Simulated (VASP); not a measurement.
# LaPb3 (Pm-3m) in VASP: a series of runs, part 2 of 2

VASP 6.6.1. Earlier steps stand in the parts before.

**3. Electric field gradients, PBEsol**

File INCAR:

```
PREC     = Accurate       # precision mode
ENCUT    = 520            # plane-wave cutoff, eV
EDIFF    = 1E-8           # SCF threshold, eV
ISMEAR   = -1             # smearing method
SIGMA    = 0.05           # smearing width, eV
LREAL    = False          # projectors in reciprocal space
LASPH    = True           # aspherical terms in the spheres
NELM     = 80             # most SCF steps
ALGO     = Normal         # electronic algorithm
ISIF     = 2              # what is computed and relaxed
LWAVE    = False          # write WAVECAR
LCHARG   = False          # write CHGCAR
GGA      = PS             # functional
LEFG     = True         
NBANDS   = 34             # bands
```

File KPOINTS:

```
regular mesh
0
Gamma
  7 7 7
```

File POSCAR:

```
LaPb3
1.0
    4.9060000000      0.0000000000      0.0000000000
    0.0000000000      4.9060000000      0.0000000000
    0.0000000000      0.0000000000      4.9060000000
La Pb
1 3
Direct
    0.0000000000      0.0000000000      0.0000000000
    0.0000000000      0.5000000000      0.5000000000
    0.5000000000      0.0000000000      0.5000000000
    0.5000000000      0.5000000000      0.0000000000
```

Potentials or basis: VASP PAW PBE potentials, release 64 (La, Pb_d).

On the command line:

```bash
$ cat potpaw_PBE.64/La/POTCAR potpaw_PBE.64/Pb_d/POTCAR > POTCAR
$ mpirun -np 1 vasp_std > vasp.out
```

OUTCAR:

```text
PREC = Accurate
   ENCUT = 520
   EDIFF = 1E-8
   ISMEAR = -1
   LREAL = False
   LASPH = True
   NELM = 80
   ISIF = 2
   GGA = PS

 ion  position               nearest neighbor table
   1  0.000  0.000  0.000-   2 3.47   3 3.47   4 3.47   2 3.47   3 3.47   2 3.47   4 3.47   2 3.47
                             3 3.47   4 3.47   3 3.47   4 3.47
   2  0.000  0.500  0.500-   1 3.47   3 3.47   4 3.47   1 3.47   4 3.47   1 3.47   3 3.47   1 3.47
                             3 3.47   4 3.47   4 3.47   3 3.47
   3  0.500  0.000  0.500-   1 3.47   2 3.47   4 3.47   1 3.47   4 3.47   2 3.47   4 3.47   4 3.47
                             1 3.47   2 3.47   1 3.47   2 3.47
   4  0.500  0.500  0.000-   1 3.47   2 3.47   3 3.47   2 3.47   3 3.47   1 3.47   3 3.47   3 3.47
                             1 3.47   2 3.47   2 3.47   1 3.47

  LATTYP: Found a simple cubic cell.
 ALAT       =     4.9060000000

  Lattice vectors:

 A1 = (   4.9060000000,   0.0000000000,   0.0000000000)
 A2 = (   0.0000000000,   4.9060000000,   0.0000000000)
 A3 = (   0.0000000000,   0.0000000000,   4.9060000000)

Analysis of symmetry for initial positions (statically):
=====================================================================
 Subroutine PRICEL returns:
 Original cell was already a primitive cell.

 Routine SETGRP: Setting up the symmetry group for a
 simple cubic supercell.

 Subroutine GETGRP returns: Found 48 space group operations
 (whereof 48 operations were pure point group operations)
 out of a pool of 48 trial point group operations.

The static configuration has the point symmetry O_h .

Analysis of symmetry for dynamics (positions and initial velocities):
=====================================================================
 Subroutine PRICEL returns:
 Original cell was already a primitive cell.

 Routine SETGRP: Setting up the symmetry group for a
 simple cubic supercell.

 Subroutine GETGRP returns: Found 48 space group operations
 (whereof 48 operations were pure point group operations)
 out of a pool of 48 trial point group operations.

The dynamic configuration has the point symmetry O_h .

 Subroutine INISYM returns: Found 48 space group operations
 (whereof 48 operations are pure point group operations),
 and found     1 'primitive' translations

----------------------------------------------------------------------------------------

                                     Primitive cell

  volume of cell :     118.0817

  direct lattice vectors                    reciprocal lattice vectors
     4.906000000  0.000000000  0.000000000     0.203832042  0.000000000  0.000000000
     0.000000000  4.906000000  0.000000000     0.000000000  0.203832042  0.000000000
     0.000000000  0.000000000  4.906000000     0.000000000  0.000000000  0.203832042

  length of vectors
     4.906000000  4.906000000  4.906000000     0.203832042  0.203832042  0.203832042

  position of ions in fractional coordinates (direct lattice)
     0.000000000  0.000000000  0.000000000
     0.000000000  0.500000000  0.500000000
     0.500000000  0.000000000  0.500000000
[... 89 lines left out ...]
   EFERMI =   0.00;   METHOD = LEGACY
   ISMEAR =    -1;   SIGMA  =   0.05  broadening in eV -4-tet -1-fermi 0-gaus
   EFERMI_NEDOS =   21; number of points for ismear=-14 and -15
   IALGO  =     38    algorithm
   IMIX   =      4    mixing-type and parameters
     AMIX     =   0.40;   BMIX     =  1.00
     AMIX_MAG =   1.60;   BMIX_MAG =  1.00
  volume/ion in A,a.u.               =      29.52       199.21
  Fermi-wavevector in a.u.,A,eV,Ry     =   1.253447  2.368671 21.376507  1.571129
  Thomas-Fermi vector in A             =   2.387299
   LORBIT       =      0    0 simple, 1 ext, 2 COOP (PROOUT), +10 PAW based schemes
   GGA     = PS    functional components
   LHFCALC =     F    Hartree Fock is set to
   AEXX    =    0.0000 exact exchange contribution
   IVDW    =     0    specifies the selected vdW correction
   LEPSILON=     F    determine dielectric tensor
   LRPA    =     F    only Hartree local field effects (RPA)
 non-spin polarized calculation
  energy-cutoff  :      520.00
  volume of cell :      118.08
 maximum number of plane-waves:      3191
   NGX = 19   NGY = 19   NGZ = 19

 number of electron      52.9999990 magnetization

 Free energy of the ion-electron system (eV)
  ---------------------------------------------------
  ext. energy  EPLUGINS =         0.00000000
  ---------------------------------------------------
  free energy    TOTEN  =       -19.30562811 eV

  energy without entropy =      -19.29381679  energy(sigma->0) =      -19.29972245

 E-fermi :   8.1694     XC(G=0): -10.5250

 val. band max:        8.1188051400   @ k =   0.2857   0.2857   0.1429
 cond. band min:       8.2645525449   @ k =   0.4286   0.0000   0.0000
 fundamental gap:      0.1457474049
 Fermi energy:         8.1694196471

 k-point     1 :       0.0000    0.0000    0.0000
  band No.  band energies     occupation
      1     -24.8290      2.00000
      2      -8.8131      2.00000
      3      -8.8131      2.00000
      4      -8.8131      2.00000
      5      -8.7977      2.00000
      6      -8.6509      2.00000
[... 729 lines left out ...]
     33      10.0626      0.00000
     34      10.8636      0.00000

------------------------ aborting loop because EDIFF is reached ----------------------------------------

  FORCE on cell =-STRESS in cart. coord.  units (eV):
  Direction    XX          YY          ZZ          XY          YZ          ZX
  --------------------------------------------------------------------------------------
  -------------------------------------------------------------------------------------
  Total       -0.6703046     -0.6703046     -0.6703046     -0.0000000     -0.0000000     -0.0000000
  in kB       -9.0949460     -9.0949460     -9.0949460     -0.0000000     -0.0000000     -0.0000000
  external PRESSURE =      -9.0949460 kB  Pullay stress =       0.0000000 kB

 VOLUME and BASIS-vectors are now :
 -----------------------------------------------------------------------------
  energy-cutoff  :      520.00
  volume of cell :      118.08
      direct lattice vectors                 reciprocal lattice vectors
     4.906000000  0.000000000  0.000000000     0.203832042  0.000000000  0.000000000
     0.000000000  4.906000000  0.000000000     0.000000000  0.203832042  0.000000000
     0.000000000  0.000000000  4.906000000     0.000000000  0.000000000  0.203832042

 POSITION                                       TOTAL-FORCE (eV/Angst)
 -----------------------------------------------------------------------------------
      0.00000      0.00000      0.00000         0.000000      0.000000      0.000000
      0.00000      2.45300      2.45300         0.000000      0.000000      0.000000
      2.45300      0.00000      2.45300         0.000000      0.000000      0.000000
      2.45300      2.45300      0.00000         0.000000      0.000000      0.000000
 -----------------------------------------------------------------------------------
    total drift:                                0.000000      0.000000      0.000000

  FREE ENERGIE OF THE ION-ELECTRON SYSTEM (eV)
  ---------------------------------------------------
  free  energy   TOTEN  =       -19.3056281136 eV

  energy  without entropy=      -19.2938167902  energy(sigma->0) =      -19.29972245

 Electric field gradients (V/A^2)
---------------------------------------------------------------------
 ion       V_xx      V_yy      V_zz      V_xy      V_xz      V_yz
---------------------------------------------------------------------
   1      -0.000    -0.000     0.000     0.000    -0.000     0.000
   2     340.786  -170.393  -170.393    -0.000    -0.000    -0.000
   3    -170.393   340.786  -170.393    -0.000    -0.000    -0.000
   4    -170.393  -170.393   340.786     0.000    -0.000    -0.000
---------------------------------------------------------------------

 Electric field gradients after diagonalization (V/A^2)
 (convention: |V_zz| > |V_xx| > |V_yy|)
----------------------------------------------------------------------
 ion       V_xx      V_yy      V_zz     asymmetry (V_yy - V_xx)/ V_zz
----------------------------------------------------------------------
   1      -0.000    -0.000     0.000       0.399
   2    -170.393  -170.393   340.786       0.000
   3    -170.393  -170.393   340.786       0.000
   4    -170.393  -170.393   340.786       0.000
----------------------------------------------------------------------

           NMR quadrupolar parameters

 Cq : quadrupolar parameter    Cq=e*Q*V_zz/h
 eta: asymmetry parameters     (V_yy - V_xx)/ V_zz
 Q  : nuclear electric quadrupole moment in mb (millibarn)
----------------------------------------------------------------------
 ion       Cq(MHz)       eta       Q (mb)
----------------------------------------------------------------------
   1       0.000       0.399       1.000
   2       0.824       0.000       1.000
   3       0.824       0.000       1.000
   4       0.824       0.000       1.000
----------------------------------------------------------------------
```

Wall time 64 s (1 thread of Intel Xeon Platinum 8488C (Sapphire Rapids), shared host); peak memory 0.25 GiB.

Results:

* Free energy: -19.3056 eV
* Pressure: -0.9 GPa
* Band gap on the k mesh: zero (an odd number of electrons rules out a gap without spin polarisation)
* Largest electric field gradient by atom: La -0.0; Pb +340.8 V/Å²

Levels at points of the mesh, in eV from the Fermi level:
```tsv
k point	band 24	band 25	band 26	band 27	band 28	band 29
(0.00, 0.00, 0.00)	-2.38	-2.38	0.82	0.82	0.82	1.52
```

Electric field gradients, principal values (V/Å²):
| atom | least | middle | greatest (by size) |
| --- | --- | --- | --- |
| 1 La | 0.000 | 0.000 | 0.000 |
| 2 Pb | -170.393 | -170.393 | 340.786 |
| 3 Pb | -170.393 | -170.393 | 340.786 |
| 4 Pb | -170.393 | -170.393 | 340.786 |

Caveat: without QUAD_EFG the Cq values of the log hold for a quadrupole moment of 1 mb, not for the nuclei; the PAW data sets were made with another functional, which shifts forces and pressure a little; spin-orbit coupling is left out, which moves the levels of the heavy elements.

**4. Single point, PBEsol**

POSCAR is that of step 3.

File INCAR.step1:

```
SYSTEM = LaPb3
PREC = Accurate ; ENCUT = 520
EDIFF = 1E-6 ; ISMEAR = -1
SIGMA = 0.05 ; LREAL = .False.
LASPH = .True. ; NELM = 100
ALGO = Normal ; ISIF = 2
LWAVE = .False. ; LCHARG = .True.
LMAXMIX = 6 ; GGA = PS
NBANDS = 34
```

File KPOINTS.step1:

```
Automatic mesh
0
Gamma
  7 7 7
  0 0 0
```

File INCAR.step2:

```
SYSTEM = LaPb3
PREC = Accurate ; ENCUT = 520
EDIFF = 1E-6 ; ISMEAR = -5
SIGMA = 0.05 ; LREAL = .False.
LASPH = .True. ; NELM = 100
ALGO = Normal ; ISIF = 2
LWAVE = .False. ; LCHARG = .False.
LMAXMIX = 6 ; GGA = PS
LORBIT = 11 ; NEDOS = 1001
ICHARG = 11
```

File KPOINTS.step2:

```
Automatic mesh
0
Gamma
  11 11 11
  0 0 0
```

On the command line:

```bash
$ cat potpaw_PBE.64/La/POTCAR potpaw_PBE.64/Pb_d/POTCAR > POTCAR
$ cp INCAR.step1 INCAR
$ cp KPOINTS.step1 KPOINTS
$ mpirun -np 1 vasp_std > vasp.out
$ cp INCAR.step2 INCAR
$ cp KPOINTS.step2 KPOINTS
$ mpirun -np 1 vasp_std > vasp.out
```

Run time: 2.4 min. Hardware: 1 thread of Intel Xeon Platinum 8488C (Sapphire Rapids), shared host; peak memory 0.33 GiB.

It converged, with:

```yaml
Valence_electrons_inside_the_program's_atomic_spheres: La 8.53; Pb 12.02
```

Levels at points of the mesh, in eV from the Fermi level:
| k point | band 24 | band 25 | band 26 | band 27 | band 28 | band 29 |
| --- | --- | --- | --- | --- | --- | --- |
| (0.00, 0.00, 0.00) | -2.40 | -2.40 | 0.80 | 0.80 | 0.80 | 1.50 |

Caveat: the PAW data sets were made with another functional, which shifts forces and pressure a little; spin-orbit coupling is left out, which moves the levels of the heavy elements.

The gap in the log of VASP goes by the Fermi energy; the results here count the filled bands.